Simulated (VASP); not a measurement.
# Si16CO in VASP: a series of runs

The runs below take Si16CO through single point, with PBE+D3(BJ).

Everything below comes from runs of VASP 6.6.1. Logs are shortened: lines on timing, memory, paths and dates and some standing lists are left out, and cuts for length are marked.

### Step 1. The cell of the first run

The cell holds a slab with vacuum, 18 atoms: a = 7.631 Å, b = 6.313 Å, c = 23.382 Å, α = 90.00°, β = 90.00°, γ = 90.00°.

### Step 2. Single point, PBE+D3(BJ)

The input, INCAR:

```
SYSTEM = Si16CO
PREC = Accurate
ENCUT = 520
EDIFF = 1E-6
ISMEAR = 0
SIGMA = 0.05
LREAL = .False.
LASPH = .True.
NELM = 120
ALGO = Normal
ISIF = 2
LWAVE = .False.
LCHARG = .False.
LDIPOL = .True.
IDIPOL = 3
DIPOL = 0.5 0.5 0.294
GGA = PE
IVDW = 12
NBANDS = 52
GGA_COMPAT = .False.
NELMDL = -8
```

The input, KPOINTS:

```
regular mesh
0
Gamma
  4 4 1
  0 0 0
```

The input, POSCAR:

```
Si16CO
1.0
    7.6310340394      0.0000000000      0.0000000000
    0.0000000000      6.3129357895      0.0000000000
    0.0000000000      0.0000000000     23.3818711397
Si O C
16 1 1
Direct
    0.0000000000      0.9369021388      0.1710727074
    0.5000000000      0.9369021388      0.1710727074
    0.0000000000      0.5630978612      0.1710727074
    0.5000000000      0.5630978612      0.1710727074
    0.2500000000      0.4369021388      0.2181794972
    0.7500000000      0.4369021388      0.2181794972
    0.2500000000      0.0630978612      0.2181794972
    0.7500000000      0.0630978612      0.2181794972
    0.2500000000      0.9332664454      0.3129675409
    0.7500000000      0.9332664454      0.3129675409
    0.2500000000      0.5667335546      0.3129675409
    0.7500000000      0.5667335546      0.3129675409
    0.0000000000      0.4266292815      0.3520621207
    0.5000000000      0.4266292815      0.3520621207
    0.0000000000      0.0733707185      0.3520621207
    0.5000000000      0.0733707185      0.3520621207
    0.2500000000      0.9266292815      0.5103043751
    0.2500000000      0.9266292815      0.5594877784
```

Potentials or basis: VASP PAW PBE potentials, release 64 (Si, O, C).

On the command line:

```
$ cat potpaw_PBE.64/Si/POTCAR potpaw_PBE.64/O/POTCAR potpaw_PBE.64/C/POTCAR > POTCAR
$ mpirun -np 1 vasp_std > vasp.out
```

OUTCAR:

```text
SYSTEM = Si16CO
   PREC = Accurate
   ENCUT = 520
   EDIFF = 1E-6
   ISMEAR = 0
   LREAL = .False.
   LASPH = .True.
   NELM = 120
   ISIF = 2
   GGA = PE
   IVDW = 12
   NELMDL = -8
 IVDW          = 12

 ion  position               nearest neighbor table
   1  0.000  0.937  0.171-   7 2.34   8 2.34   3 2.36
   2  0.500  0.937  0.171-   7 2.34   8 2.34   4 2.36
   3  0.000  0.563  0.171-   5 2.34   6 2.34   1 2.36
   4  0.500  0.563  0.171-   5 2.34   6 2.34   2 2.36
   5  0.250  0.437  0.218-   3 2.34   4 2.34   7 2.36  11 2.36
   6  0.750  0.437  0.218-   3 2.34   4 2.34   8 2.36  12 2.36
   7  0.250  0.063  0.218-   1 2.34   2 2.34   5 2.36   9 2.36
   8  0.750  0.063  0.218-   1 2.34   2 2.34   6 2.36  10 2.36
   9  0.250  0.933  0.313-  15 2.29  16 2.29  11 2.31   7 2.36
  10  0.750  0.933  0.313-  15 2.29  16 2.29  12 2.31   8 2.36
  11  0.250  0.567  0.313-  13 2.29  14 2.29   9 2.31   5 2.36
  12  0.750  0.567  0.313-  13 2.29  14 2.29  10 2.31   6 2.36
  13  0.000  0.427  0.352-  15 2.23  12 2.29  11 2.29
  14  0.500  0.427  0.352-  16 2.23  12 2.29  11 2.29
  15  0.000  0.073  0.352-  13 2.23  10 2.29   9 2.29
  16  0.500  0.073  0.352-  14 2.23  10 2.29   9 2.29
  17  0.250  0.927  0.510-  18 1.15
  18  0.250  0.927  0.559-  17 1.15

  LATTYP: Found a simple orthorhombic cell.
 ALAT       =     6.3129357895
 B/A-ratio  =     1.2087932293
 C/A-ratio  =     3.7038030988

  Lattice vectors:

 A1 = (   0.0000000000,  -6.3129357895,   0.0000000000)
 A2 = (   7.6310340394,   0.0000000000,   0.0000000000)
 A3 = (   0.0000000000,   0.0000000000,  23.3818711397)

Analysis of symmetry for initial positions (statically):
=====================================================================
 Subroutine PRICEL returns:
 Original cell was already a primitive cell.

 Routine SETGRP: Setting up the symmetry group for a
 simple orthorhombic supercell.

 Subroutine GETGRP returns: Found  2 space group operations
 (whereof  1 operations were pure point group operations)
 out of a pool of  8 trial point group operations.

The static configuration has the point symmetry C_1 .
 The point group associated with its full space group is C_1h.

Analysis of symmetry for dynamics (positions and initial velocities):
=====================================================================
 Subroutine PRICEL returns:
 Original cell was already a primitive cell.

 Routine SETGRP: Setting up the symmetry group for a
 simple orthorhombic supercell.

[... 134 lines left out ...]
   EMIN   =  10.00;   EMAX   =-10.00  energy-range for DOS
   EFERMI =   0.00;   METHOD = LEGACY
   ISMEAR =     0;   SIGMA  =   0.05  broadening in eV -4-tet -1-fermi 0-gaus
   EFERMI_NEDOS =   21; number of points for ismear=-14 and -15
   IALGO  =     38    algorithm
   IMIX   =      4    mixing-type and parameters
     AMIX     =   0.40;   BMIX     =  1.00
     AMIX_MAG =   1.60;   BMIX_MAG =  1.00
  volume/ion in A,a.u.               =      62.58       422.30
  Fermi-wavevector in a.u.,A,eV,Ry     =   0.660573  1.248302  5.936991  0.436357
  Thomas-Fermi vector in A             =   1.733063
   LORBIT       =      0    0 simple, 1 ext, 2 COOP (PROOUT), +10 PAW based schemes
   GGA     = PE    functional components
   LHFCALC =     F    Hartree Fock is set to
   AEXX    =    0.0000 exact exchange contribution
   IVDW    =    12    specifies the selected vdW correction
   LEPSILON=     F    determine dielectric tensor
   LRPA    =     F    only Hartree local field effects (RPA)
 non-spin polarized calculation
 Gauss-broadening in eV      SIGMA  =   0.05
  energy-cutoff  :      520.00
  volume of cell :     1126.40
 maximum number of plane-waves:     30368
 NGX is ok and might be reduce to    60
   NGX = 29   NGY = 23   NGZ = 87

 dipolmoment           0.000000      0.000000      0.000043 electrons x Angstroem

 number of electron      74.0000003 magnetization

 dipolmoment           0.000000      0.000000     -0.008015 electrons x Angstroem

 Free energy of the ion-electron system (eV)
  ---------------------------------------------------
  ext. energy  EPLUGINS =         0.00000000
  ---------------------------------------------------
  free energy    TOTEN  =       -93.56081489 eV

  energy without entropy =      -93.55620715  energy(sigma->0) =      -93.55851102

 E-fermi :  -1.5470     XC(G=0):  -3.6831

 val. band max:       -1.5983658215   @ k =   0.0000   0.2500   0.0000
 cond. band min:      -1.5008871287   @ k =   0.2500   0.5000   0.0000
 fundamental gap:      0.0974786928
 Fermi energy:        -1.5470184026

 k-point     1 :       0.0000    0.0000    0.0000
  band No.  band energies     occupation
      1     -26.1604      2.00000
      2     -13.2027      2.00000
      3     -11.8877      2.00000
      4     -11.5109      2.00000
      5     -11.0739      2.00000
      6     -10.8359      2.00000
[... 457 lines left out ...]
     48       1.8150      0.00000
     49       1.8193      0.00000
 [bands above 49 left out]

------------------------ aborting loop because EDIFF is reached ----------------------------------------

 vacuum level on the upper side and lower side of the slab       (xc-potential included)        -0.117        -0.090

 Edisp (eV)   -4.24064

 E8    (eV) :    -1.8299

  FORCE on cell =-STRESS in cart. coord.  units (eV):
  Direction    XX          YY          ZZ          XY          YZ          ZX
  --------------------------------------------------------------------------------------
  -------------------------------------------------------------------------------------
  Total       3.68415    -2.10073    -4.34605     0.00000    -0.00248     0.00000
  in kB       5.24027    -2.98804    -6.18174     0.00000    -0.00353     0.00000
  external pressure =       -1.31 kB  Pullay stress =        0.00 kB

 VOLUME and BASIS-vectors are now :
 -----------------------------------------------------------------------------
  energy-cutoff  :      520.00
  volume of cell :     1126.40
      direct lattice vectors                 reciprocal lattice vectors
     7.631034039  0.000000000  0.000000000     0.131043840  0.000000000  0.000000000
     0.000000000  6.312935790  0.000000000     0.000000000  0.158404906  0.000000000
     0.000000000  0.000000000 23.381871140     0.000000000  0.000000000  0.042768177

 POSITION                                       TOTAL-FORCE (eV/Angst)
 -----------------------------------------------------------------------------------
      0.00000      5.91460      4.00000        -0.000844     -0.777634      0.625275
      3.81552      5.91460      4.00000         0.000844     -0.777634      0.625275
      0.00000      3.55480      4.00000         0.000760      0.777844      0.627943
      3.81552      3.55480      4.00000        -0.000760      0.777844      0.627943
      1.90776      2.75814      5.10144         0.000000      0.015153     -0.589456
      5.72328      2.75814      5.10144         0.000000      0.014172     -0.590267
[... 10 lines left out ...]
      1.90776      5.84975     11.93187         0.000000     -0.002438      0.703764
      1.90776      5.84975     13.08187         0.000000      0.001921     -0.744730
 -----------------------------------------------------------------------------------
    total drift:                                0.000000      0.000046      0.000655

  FREE ENERGIE OF THE ION-ELECTRON SYSTEM (eV)
  ---------------------------------------------------
  free  energy   TOTEN  =       -97.8014545636 eV

  energy  without entropy=      -97.7968468233  energy(sigma->0) =      -97.79915069

 vacuum level on the upper side and lower side of the slab         3.062         3.098
```

OSZICAR:

```text
N       E                     dE             d eps       ncg     rms          rms(c)
DAV:   1     0.433989467220E+03    0.43399E+03   -0.23287E+04   944   0.102E+03
DAV:   2    -0.332915630637E+02   -0.46728E+03   -0.45246E+03  1336   0.191E+02
DAV:   3    -0.945401179814E+02   -0.61249E+02   -0.60660E+02  1112   0.690E+01
[... 19 lines left out ...]
DAV:  23    -0.935607953808E+02   -0.33585E-04   -0.16474E-06   992   0.317E-03    0.186E-03
DAV:  24    -0.935608087653E+02   -0.13385E-04   -0.83629E-07   864   0.242E-03    0.139E-03
DAV:  25    -0.935608128627E+02   -0.40974E-05   -0.20561E-07   768   0.122E-03    0.550E-04
DAV:  26    -0.935608142153E+02   -0.13526E-05   -0.86531E-08   744   0.772E-04    0.461E-04
DAV:  27    -0.935608148925E+02   -0.67719E-06   -0.41510E-08   712   0.597E-04
   1 F= -.97801455E+02 E0= -.97799151E+02  d E =-.460774E-02
```

stdout:

```text
POSCAR found type information on POSCAR SiO C
 POSCAR found :  3 types and      18 ions
 scaLAPACK will be used
 -----------------------------------------------------------------------------
|                                                                             |
|                                                                             |
|     You have a (more or less) 'large supercell' and for larger cells it     |
|     might be more efficient to use real-space projection operators.         |
|     Therefore, try LREAL= Auto in the INCAR file.                           |
|     Mind: For very accurate calculation, you might also keep the            |
|     reciprocal projection scheme (i.e. LREAL=.FALSE.).                      |
|                                                                             |
 -----------------------------------------------------------------------------

 LDA part: xc-table for (Slater+PW92), standard interpolation
 POSCAR, INCAR and KPOINTS ok, starting setup
 FFT: planning ... GRIDC
 FFT: planning ... GRID_SOFT
 FFT: planning ... GRID
 WAVECAR not read
 entering main loop
```

It took 35 min on 1 thread of Oxide Virtual Turin-like, shared host; peak memory 1.1 GiB.

Results:

| Property | Result |
| --- | --- |
| Free energy | -97.8015 eV |
| Largest force | 1.000 eV/Å |
| Band gap on the k mesh | zero (bands 37 and 38 overlap by 0.36 eV) |
| Dispersion energy per atom | -0.236 eV |

Forces in eV/Å, atoms in the order of the input:
```
Si  -0.001 -0.778  0.625
Si   0.001 -0.778  0.625
Si   0.001  0.778  0.628
Si  -0.001  0.778  0.628
Si   0.000  0.015 -0.589
Si   0.000  0.014 -0.590
Si   0.000 -0.014 -0.586
Si   0.000 -0.014 -0.588
Si   0.000 -0.004  0.003
Si   0.000 -0.002 -0.003
Si   0.000  0.002 -0.003
Si   0.000  0.001 -0.003
Si   0.001 -0.067 -0.025
Si  -0.001 -0.067 -0.025
Si   0.004  0.068 -0.028
Si  -0.004  0.068 -0.028
O    0.000 -0.002  0.704
C    0.000  0.002 -0.745
```

(Part 1 of 2 ends here.)

The gap in the log of VASP goes by the Fermi energy; the results here count the filled bands.